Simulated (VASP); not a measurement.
# MnRu (P-6m2) in VASP: notebook

Runs on MnRu. Level: PBEsol. Tasks: single point.

All numbers are computed with VASP 6.6.1; they aren't measurements. Logs are shortened: lines on timing, memory, paths and dates and some standing lists are left out, and cuts for length are marked.

### Step 1. The cell of the first run

Symmetry: P-6m2, No. 187, hexagonal system. Conventional cell: a = 2.771 Å, b = 2.771 Å, c = 3.648 Å, α = 90.00°, β = 90.00°, γ = 120.00°. Mn (site symmetry -6m2) has 6 Ru at 2.43 Å and 6 Mn at 2.77 Å within 3.2 Å. Ru (site symmetry -6m2) has 6 Mn at 2.43 Å and 6 Ru at 2.77 Å within 3.2 Å.

### Step 2. Single point, PBEsol

The input, INCAR:

```
SYSTEM = MnRu
ALGO = Fast
EDIFF = 1E-6
ENCUT = 520
GGA = PS
ISIF = 2
ISMEAR = 0
LASPH = .TRUE.
LCHARG = .FALSE.
LREAL = .FALSE.
LWAVE = .FALSE.
NBANDS = 20
NELM = 60
PREC = Accurate
SIGMA = 0.15
```

The input, KPOINTS:

```
k-points
0
G
  24 24 14
  0 0 0
```

The input, POSCAR:

```
MnRu
1.0
    2.7713577206      0.0000000000      0.0000000000
   -1.3856788603      2.4000661890      0.0000000000
    0.0000000000      0.0000000000      3.6480491395
Mn Ru
1 1
Direct
    0.6666666667      0.3333333333      0.5000000000
    0.3333333333      0.6666666667      0.0000000000
```

Potentials or basis: VASP PAW PBE potentials, release 64 (Mn_pv, Ru_pv).

On the command line:

```console
$ cat potpaw_PBE.64/Mn_pv/POTCAR potpaw_PBE.64/Ru_pv/POTCAR > POTCAR
$ mpirun -np 1 vasp_std > vasp.out
```

OUTCAR:

```text
SYSTEM = MnRu
   EDIFF = 1E-6
   ENCUT = 520
   GGA = PS
   ISIF = 2
   ISMEAR = 0
   LASPH = .TRUE.
   LREAL = .FALSE.
   NELM = 60
   PREC = Accurate

 ion  position               nearest neighbor table
   1  0.667  0.333  0.500-   2 2.43   2 2.43   2 2.43   2 2.43   2 2.43   2 2.43
   2  0.333  0.667  0.000-   1 2.43   1 2.43   1 2.43   1 2.43   1 2.43   1 2.43

  LATTYP: Found a hexagonal cell.
 ALAT       =     2.7713577206
 C/A-ratio  =     1.3163400424

  Lattice vectors:

 A1 = (   2.7713577206,   0.0000000000,   0.0000000000)
 A2 = (  -1.3856788603,   2.4000661890,   0.0000000000)
 A3 = (   0.0000000000,   0.0000000000,   3.6480491395)

Analysis of symmetry for initial positions (statically):
=====================================================================
 Subroutine PRICEL returns:
 Original cell was already a primitive cell.

 Routine SETGRP: Setting up the symmetry group for a
 hexagonal supercell.

 Subroutine GETGRP returns: Found 12 space group operations
 (whereof 12 operations were pure point group operations)
 out of a pool of 24 trial point group operations.

The static configuration has the point symmetry D_3h.

Analysis of symmetry for dynamics (positions and initial velocities):
=====================================================================
 Subroutine PRICEL returns:
 Original cell was already a primitive cell.

 Routine SETGRP: Setting up the symmetry group for a
 hexagonal supercell.

 Subroutine GETGRP returns: Found 12 space group operations
 (whereof 12 operations were pure point group operations)
 out of a pool of 24 trial point group operations.

The dynamic configuration has the point symmetry D_3h.

 Subroutine INISYM returns: Found 12 space group operations
 (whereof 12 operations are pure point group operations),
 and found     1 'primitive' translations

----------------------------------------------------------------------------------------

                                     Primitive cell

  volume of cell :      24.2648

  direct lattice vectors                    reciprocal lattice vectors
     2.771357721  0.000000000  0.000000000     0.360833967  0.208327588  0.000000000
    -1.385678860  2.400066189  0.000000000     0.000000000  0.416655176  0.000000000
     0.000000000  0.000000000  3.648049139     0.000000000  0.000000000  0.274119115

  length of vectors
     2.771357721  2.771357721  3.648049139     0.416655176  0.416655176  0.274119115

  position of ions in fractional coordinates (direct lattice)
     0.666666667  0.333333333  0.500000000
     0.333333333  0.666666667  0.000000000

[... 71 lines left out ...]
   LNONCOLLINEAR =      F non collinear calculations
   LSORBIT =      F    spin-orbit coupling
   LASPH  =      T    aspherical Exc in radial PAW
   ENCUT  =  520.0 eV  38.22 Ry    6.18 a.u.   5.15  5.15  6.78*2*pi/ulx,y,z
   NELM   =     60;   NELMIN=  2; NELMDL= -5     # of ELM steps
   EDIFF  = 0.1E-05   stopping-criterion for ELM
   LREAL  =      F    real-space projection
   EDIFFG = 0.1E-04   stopping-criterion for IOM
   NSW    =      0    number of steps for IOM
   IBRION =     -1    ionic relax: 0-MD 1-quasi-New 2-CG
   NFREE  =      0    steps in history (QN), initial steepest desc. (CG)
   ISIF   =      2    stress and relaxation
   ISYM   =      2    0-nonsym 1-usesym 2-fastsym
   POTIM  = 0.5000    time-step for ionic-motion
   TEBEG  =    0.0;   TEEND  =   0.0 temperature during run
   PSTRESS=    0.0 pullay stress
   NELECT =      27.0000    total number of electrons
   NUPDOWN=      -1.0000    fix difference up-down
   EMIN   =  10.00;   EMAX   =-10.00  energy-range for DOS
   EFERMI =   0.00;   METHOD = LEGACY
   ISMEAR =     0;   SIGMA  =   0.15  broadening in eV -4-tet -1-fermi 0-gaus
   EFERMI_NEDOS =   21; number of points for ismear=-14 and -15
   IALGO  =     68    algorithm
   IMIX   =      4    mixing-type and parameters
     AMIX     =   0.40;   BMIX     =  1.00
     AMIX_MAG =   1.60;   BMIX_MAG =  1.00
  volume/ion in A,a.u.               =      12.13        81.87
  Fermi-wavevector in a.u.,A,eV,Ry     =   1.696435  3.205798 39.156100  2.877892
  Thomas-Fermi vector in A             =   2.777298
   LORBIT       =      0    0 simple, 1 ext, 2 COOP (PROOUT), +10 PAW based schemes
   GGA     = PS    functional components
   LHFCALC =     F    Hartree Fock is set to
   AEXX    =    0.0000 exact exchange contribution
   IVDW    =     0    specifies the selected vdW correction
   LEPSILON=     F    determine dielectric tensor
   LRPA    =     F    only Hartree local field effects (RPA)
 non-spin polarized calculation
 RMM-DIIS sequential band-by-band and
 Gauss-broadening in eV      SIGMA  =   0.15
  energy-cutoff  :      520.00
  volume of cell :       24.26
 maximum number of plane-waves:       668
 NGX is ok and might be reduce to    24
   NGX = 11   NGY = 11   NGZ = 13

 number of electron      27.0000002 magnetization

 Free energy of the ion-electron system (eV)
  ---------------------------------------------------
  ext. energy  EPLUGINS =         0.00000000
  ---------------------------------------------------
  free energy    TOTEN  =       -19.34562337 eV

  energy without entropy =      -19.31375779  energy(sigma->0) =      -19.32969058

 E-fermi :  11.7468     XC(G=0): -14.2093

 val. band max:       11.7461127436   @ k =   0.3333   0.0417   0.2143
 cond. band min:      11.7473544438   @ k =   0.1667   0.0833   0.1429
 fundamental gap:      0.0012417002
 Fermi energy:        11.7468185808

 k-point     1 :       0.0000    0.0000    0.0000
  band No.  band energies     occupation
      1     -36.2536      2.00000
      2     -35.9639      2.00000
      3     -35.9639      2.00000
      4     -31.1219      2.00000
      5     -30.8080      2.00000
      6     -30.8080      2.00000
[... 541 lines left out ...]
     19      23.1488      0.00000
     20      23.9278      0.00000

 [... further k-points ...]
[... 5 lines left out ...]
  --------------------------------------------------------------------------------------
  -------------------------------------------------------------------------------------
  Total       -1.9689741     -1.9689741      5.6535966      0.0000000      0.0000000      0.0000000
  in kB     -130.0092061   -130.0092061    373.3007919      0.0000000      0.0000000      0.0000000
  external PRESSURE =      37.7607932 kB  Pullay stress =       0.0000000 kB

 VOLUME and BASIS-vectors are now :
 -----------------------------------------------------------------------------
  energy-cutoff  :      520.00
  volume of cell :       24.26
      direct lattice vectors                 reciprocal lattice vectors
     2.771357721  0.000000000  0.000000000     0.360833967  0.208327588  0.000000000
    -1.385678860  2.400066189  0.000000000     0.000000000  0.416655176  0.000000000
     0.000000000  0.000000000  3.648049139     0.000000000  0.000000000  0.274119115

 POSITION                                       TOTAL-FORCE (eV/Angst)
 -----------------------------------------------------------------------------------
      1.38568      0.80002      1.82402         0.000000      0.000000      0.000000
     -0.00000      1.60004      0.00000        -0.000000      0.000000      0.000000
 -----------------------------------------------------------------------------------
    total drift:                               -0.000000      0.000000      0.000000

  FREE ENERGIE OF THE ION-ELECTRON SYSTEM (eV)
  ---------------------------------------------------
  free  energy   TOTEN  =       -19.3456233685 eV

  energy  without entropy=      -19.3137577901  energy(sigma->0) =      -19.32969058
```

Run time: 2.8 min. Hardware: 1 thread of AMD EPYC 9R45 (Zen 5), shared host; peak memory 0.31 GiB.

What came out:

| Quantity | Value |
| --- | --- |
| Free energy | -19.3456 eV |
| Pressure | 3.8 GPa |
| Band gap on the k mesh | zero (an odd number of electrons rules out a gap without spin polarisation) |

Caveat: the stress differs along the axes, from -13 to 37 GPa; the PAW data sets were made with another functional, which shifts forces and pressure a little; the run has no spin polarisation. Spin polarisation is off, so any magnetic state and its effect on volume and gap are missing.

### Step 3. Single point, PBEsol

The input, INCAR:

```
PREC = Accurate ; ENCUT = 520
EDIFF = 1E-6 ; ISMEAR = 0
SIGMA = 0.15 ; LREAL = False
LASPH = True ; NELM = 80
ALGO = Fast ; ISIF = 2
LWAVE = False ; LCHARG = False
GGA = PS ; NBANDS = 20
```

The input, KPOINTS:

```
regular mesh
0
Gamma
  24 24 14
```

The input, POSCAR:

```
MnRu
1.0
    2.4704257969      0.0000000000      0.0000000000
   -1.2352128984      2.1394514983      0.0000000000
    0.0000000000      0.0000000000      4.5909464446
Mn Ru
1 1
Direct
    0.6666666667      0.3333333333      0.5000000000
    0.3333333333      0.6666666667      0.0000000000
```

Potentials or basis: VASP PAW PBE potentials, release 64 (Mn_pv, Ru_pv).

On the command line:

```console
$ cat potpaw_PBE.64/Mn_pv/POTCAR potpaw_PBE.64/Ru_pv/POTCAR > POTCAR
$ mpirun -np 1 vasp_std > vasp.out
```

It took 2.2 min on 1 thread of AMD EPYC 9R45 (Zen 5), shared host; peak memory 0.3 GiB.

Results (log left out):

```yaml
Free_energy: -19.1323 eV
Pressure: 6.3 GPa
Band_gap_on_the_k_mesh: zero (an odd number of electrons rules out a gap without spin polarisation)
```

Stress tensor (GPa, compression positive):
```
 31.17   0.00   0.00
  0.00  31.17   0.00
  0.00   0.00 -43.49
```

Levels at points of the mesh, in eV from the Fermi level:
```
           k point  band 11  band 12  band 13  band 14  band 15  band 16  band 17  band 18
(0.00, 0.00, 0.00)    -2.58    -0.77    -0.77    -0.67     0.23     0.23     1.43     1.43
(0.50, 0.00, 0.00)    -1.71    -1.24    -0.83     1.37     1.88     3.19     3.88     6.28
(0.00, 0.00, 0.50)    -2.66    -2.13    -0.94    -0.94     0.80     0.80     1.12     1.12
(0.50, 0.00, 0.50)    -0.29     0.13     0.45     0.75     1.89     2.72     3.19     3.74
```

Caveat: the stress differs along the axes, from -43 to 31 GPa; the PAW data sets were made with another functional, which shifts forces and pressure a little; the run has no spin polarisation.

### Step 4. Single point, PBEsol

The input, INCAR:

```
PREC     = Accurate       # precision mode
ENCUT    = 520            # plane-wave cutoff, eV
EDIFF    = 1E-6           # SCF threshold, eV
ISMEAR   = 0              # smearing method
SIGMA    = 0.15           # smearing width, eV
LREAL    = False          # projectors in reciprocal space
LASPH    = True           # aspherical terms in the spheres
NELM     = 60             # most SCF steps
ALGO     = Fast           # electronic algorithm
ISIF     = 2              # what is computed and relaxed
LWAVE    = False          # write WAVECAR
LCHARG   = False          # write CHGCAR
GGA      = PS             # functional
NBANDS   = 20             # bands
```

The input, KPOINTS:

```
Automatic mesh
0
Gamma
  24 24 14
```

The input, POSCAR:

```
MnRu
1.0
    2.6992075910      0.0000000000      0.0000000000
   -1.3496037955      2.3375823439      0.0000000000
    0.0000000000      0.0000000000      3.8456812141
Mn Ru
1 1
Direct
    0.6666666667      0.3333333333      0.5000000000
    0.3333333333      0.6666666667      0.0000000000
```

On the command line:

```console
$ cat potpaw_PBE.64/Mn_pv/POTCAR potpaw_PBE.64/Ru_pv/POTCAR > POTCAR
$ mpirun -np 1 vasp_std > vasp.out
```

It took 2.3 min on 1 thread of AMD EPYC 9R45 (Zen 5), shared host; peak memory 0.3 GiB.

Results (log left out):

| Item | Value |
| --- | --- |
| Free energy | -19.6921 eV |
| Pressure | -1.7 GPa |
| Band gap on the k mesh | zero (an odd number of electrons rules out a gap without spin polarisation) |

Stress tensor (GPa, compression positive):
```
-12.76   0.00   0.00
  0.00 -12.76   0.00
  0.00   0.00  20.41
```

Levels at points of the mesh, in eV from the Fermi level:
```csv
k point,band 9,band 10,band 11,band 12,band 13,band 14,band 15,band 16,band 17,band 18
"(0.00, 0.00, 0.00)",-2.36,-2.36,-1.29,-1.29,-0.71,-0.71,-0.60,1.49,1.49,2.52
"(0.50, 0.00, 0.00)",-4.39,-2.71,-1.94,-0.72,-0.24,1.04,1.86,2.34,3.36,5.87
"(0.00, 0.00, 0.50)",-2.83,-2.83,-2.01,-1.92,-1.92,-1.06,0.95,0.95,1.24,1.24
"(0.50, 0.00, 0.50)",-3.38,-2.40,-1.12,-0.42,0.42,0.79,1.23,1.86,2.79,3.48
```

Caveat: the stress differs along the axes, from -13 to 20 GPa; the PAW data sets were made with another functional, which shifts forces and pressure a little; the run has no spin polarisation.

[end of part 1 of 2]
